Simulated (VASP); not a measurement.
# K2LiAlH6 (Fm-3m) in VASP: notebook, part 2 of 2

VASP 6.6.1. Earlier steps stand in the parts before.

### 3 Relaxation of the atoms, PBEsol (11.81 Å³/atom)

This run uses another cell than the first one, of 11.81 Å³/atom.

INCAR

```
SYSTEM = K2LiAlH6
  PREC = Accurate
  ENCUT = 520
  EDIFF = 1E-7
  ISMEAR = 0
  SIGMA = 0.02
  LREAL = .False.
  LASPH = .True.
  NELM = 60
  ALGO = Normal
  ISIF = 2
  LWAVE = .False.
  LCHARG = .False.
  GGA = PS
  IBRION = 2
  NSW = 50
  EDIFFG = -0.01
```

KPOINTS

```
regular mesh
0
Gamma
  6 6 6
  0 0 0
```

POSCAR

```
K2LiAlH6
1.0
    0.0000000000      3.8943240234      3.8943240234
    3.8943240234      0.0000000000      3.8943240234
    3.8943240234      3.8943240234      0.0000000000
K Li Al H
2 1 1 6
Direct
    0.7500000000      0.7500000000      0.7500000000
    0.2500000000      0.2500000000      0.2500000000
    0.5000000000      0.5000000000      0.5000000000
    0.0000000000      0.0000000000      0.0000000000
    0.7688618151      0.2311381849      0.2311381849
    0.7688618151      0.2311381849      0.7688618151
    0.2311381849      0.7688618151      0.7688618151
    0.2311381849      0.7688618151      0.2311381849
    0.2311381849      0.2311381849      0.7688618151
    0.7688618151      0.7688618151      0.2311381849
```

Potentials or basis: VASP PAW PBE potentials, release 64 (K_sv, Li_sv, Al, H).

Launch:

```bash
cat potpaw_PBE.64/K_sv/POTCAR potpaw_PBE.64/Li_sv/POTCAR potpaw_PBE.64/Al/POTCAR potpaw_PBE.64/H/POTCAR > POTCAR
mpirun -np 1 vasp_std > vasp.out
```

OUTCAR:

```text
SYSTEM = K2LiAlH6
   PREC = Accurate
   ENCUT = 520
   EDIFF = 1E-7
   ISMEAR = 0
   LREAL = .False.
   LASPH = .True.
   NELM = 60
   ISIF = 2
   GGA = PS
   IBRION = 2
   NSW = 50
   EDIFFG = -0.01

 ion  position               nearest neighbor table
   1  0.750  0.750  0.750-   4 3.37   4 3.37   4 3.37   4 3.37
   2  0.250  0.250  0.250-   4 3.37   4 3.37   4 3.37   4 3.37
   3  0.500  0.500  0.500-
   4  0.000  0.000  0.000-   5 1.80   6 1.80   7 1.80   8 1.80   9 1.80  10 1.80   1 3.37   1 3.37
                             1 3.37   2 3.37   1 3.37   2 3.37   2 3.37   2 3.37
   5  0.769  0.231  0.231-   4 1.80
   6  0.769  0.231  0.769-   4 1.80
   7  0.231  0.769  0.769-   4 1.80
   8  0.231  0.769  0.231-   4 1.80
   9  0.231  0.231  0.769-   4 1.80
  10  0.769  0.769  0.231-   4 1.80

  LATTYP: Found a face centered cubic cell.
 ALAT       =     7.7886480468

  Lattice vectors:

 A1 = (   0.0000000000,   3.8943240234,   3.8943240234)
 A2 = (   3.8943240234,   0.0000000000,   3.8943240234)
 A3 = (   3.8943240234,   3.8943240234,   0.0000000000)

Analysis of symmetry for initial positions (statically):
=====================================================================
 Subroutine PRICEL returns:
 Original cell was already a primitive cell.

 Routine SETGRP: Setting up the symmetry group for a
 face centered cubic supercell.

[... 166 lines left out ...]

 number of electron      30.0000013 magnetization

 Free energy of the ion-electron system (eV)
  ---------------------------------------------------
  ext. energy  EPLUGINS =         0.00000000
  ---------------------------------------------------
  free energy    TOTEN  =       -30.95374200 eV

  energy without entropy =      -30.95374200  energy(sigma->0) =      -30.95374200

------------------------ aborting loop because EDIFF is reached ----------------------------------------

  FORCE on cell =-STRESS in cart. coord.  units (eV):
  Direction    XX          YY          ZZ          XY          YZ          ZX
  --------------------------------------------------------------------------------------
  -------------------------------------------------------------------------------------
  Total       -0.8326430     -0.8326430     -0.8326430      0.0000000      0.0000000     -0.0000000
  in kB      -11.2938798    -11.2938798    -11.2938798      0.0000000      0.0000000     -0.0000000
  external PRESSURE =     -11.2938798 kB  Pullay stress =       0.0000000 kB
[... 75 lines left out ...]
--------------------------------------- Ionic step        3  -------------------------------------------

 number of electron      30.0000011 magnetization

 Free energy of the ion-electron system (eV)
  ---------------------------------------------------
  ext. energy  EPLUGINS =         0.00000000
  ---------------------------------------------------
  free energy    TOTEN  =       -30.95629822 eV

  energy without entropy =      -30.95629822  energy(sigma->0) =      -30.95629822

 E-fermi :   0.5379     XC(G=0):  -8.6917

 val. band max:        0.4112890324   @ k =   0.5000   0.5000   0.0000
 cond. band min:       2.6706822038   @ k =   0.0000   0.0000   0.0000
 fundamental gap:      2.2593931714
 Fermi energy:         0.5379135581

 k-point     1 :       0.0000    0.0000    0.0000
  band No.  band energies     occupation
      1     -44.2371      2.00000
      2     -28.5014      2.00000
      3     -28.4480      2.00000
      4     -12.1948      2.00000
      5     -12.1948      2.00000
      6     -12.1948      2.00000
[... 410 lines left out ...]
  FREE ENERGIE OF THE ION-ELECTRON SYSTEM (eV)
  ---------------------------------------------------
  free  energy   TOTEN  =       -30.9562982211 eV

  energy  without entropy=      -30.9562982211  energy(sigma->0) =      -30.95629822

 reached required accuracy - stopping structural energy minimisation
```

OSZICAR:

```text
N       E                     dE             d eps       ncg     rms          rms(c)
DAV:   1     0.161872958588E+03    0.16187E+03   -0.13198E+04   672   0.127E+03
DAV:   2    -0.180343178513E+02   -0.17991E+03   -0.17353E+03   793   0.335E+02
DAV:   3    -0.321362847692E+02   -0.14102E+02   -0.14051E+02  1164   0.741E+01
DAV:   4    -0.329301070143E+02   -0.79382E+00   -0.79032E+00  1006   0.155E+01
[... 20 lines left out ...]
DAV:   2    -0.309563641146E+02    0.29072E-03   -0.12240E-03   737   0.150E-01    0.429E-02
DAV:   3    -0.309562974085E+02    0.66706E-04   -0.33901E-04   839   0.554E-02    0.138E-02
DAV:   4    -0.309562980890E+02   -0.68056E-06   -0.12897E-05   790   0.172E-02    0.391E-03
DAV:   5    -0.309562982636E+02   -0.17461E-06   -0.82164E-07   781   0.384E-03    0.152E-03
DAV:   6    -0.309562982211E+02    0.42524E-07   -0.89830E-08   598   0.143E-03
   3 F= -.30956298E+02 E0= -.30956298E+02  d E =-.255622E-02
```

Run time: 67 s. Hardware: 1 thread of Intel Xeon Platinum 8375C at 2.90GHz (Ice Lake), shared host; peak memory 0.28 GiB.

What came out:

| Property | Result |
| --- | --- |
| Free energy | -30.9563 eV |
| Energy gained by relaxing | 0.3 meV/atom |
| Ionic steps | 3 |
| Largest force after relaxing | 0.004 eV/Å |
| Band gap on the k mesh | 2.26 eV (least direct gap 2.80 eV) |

Forces on the atoms (eV/Å):
```
K    0.000  0.000  0.000
K    0.000  0.000  0.000
Li   0.000  0.000  0.000
Al   0.000  0.000  0.000
H   -0.004  0.000  0.000
H    0.000  0.004  0.000
H    0.004  0.000  0.000
H    0.000 -0.004  0.000
H    0.000  0.000 -0.004
H    0.000  0.000  0.004
```

The path:
| step | energy change (eV) | largest force (eV/Å) | pressure (GPa) |
| --- | --- | --- | --- |
| 1 | 0.0000 | 0.0807 | -1.13 |
| 2 | -0.0015 | 0.0510 | -1.05 |
| 3 | -0.0026 | 0.0040 | -0.91 |

Final structure:
```cif
data_structure
_symmetry_space_group_name_H-M 'P 1'
_symmetry_Int_Tables_number 1
_cell_length_a 5.5074
_cell_length_b 5.5074
_cell_length_c 5.5074
_cell_angle_alpha 60.000
_cell_angle_beta 60.000
_cell_angle_gamma 60.000
_cell_volume 118.12
loop_
_atom_site_label
_atom_site_type_symbol
_atom_site_fract_x
_atom_site_fract_y
_atom_site_fract_z
_atom_site_occupancy
K1 K 0.75000 0.75000 0.75000 1
K2 K 0.25000 0.25000 0.25000 1
Li1 Li 0.50000 0.50000 0.50000 1
Al1 Al 0.00000 0.00000 0.00000 1
H1 H 0.77014 0.22986 0.22986 1
H2 H 0.77014 0.22986 0.77014 1
H3 H 0.22986 0.77014 0.77014 1
H4 H 0.22986 0.77014 0.22986 1
H5 H 0.22986 0.22986 0.77014 1
H6 H 0.77014 0.77014 0.22986 1
```

Caveat: the cutoff is under 1.25 times the usual one of these potentials, so pressure, stress and relaxed cells hold a basis-set (Pulay) error; the PAW data sets were made with another functional, which shifts forces and pressure a little.
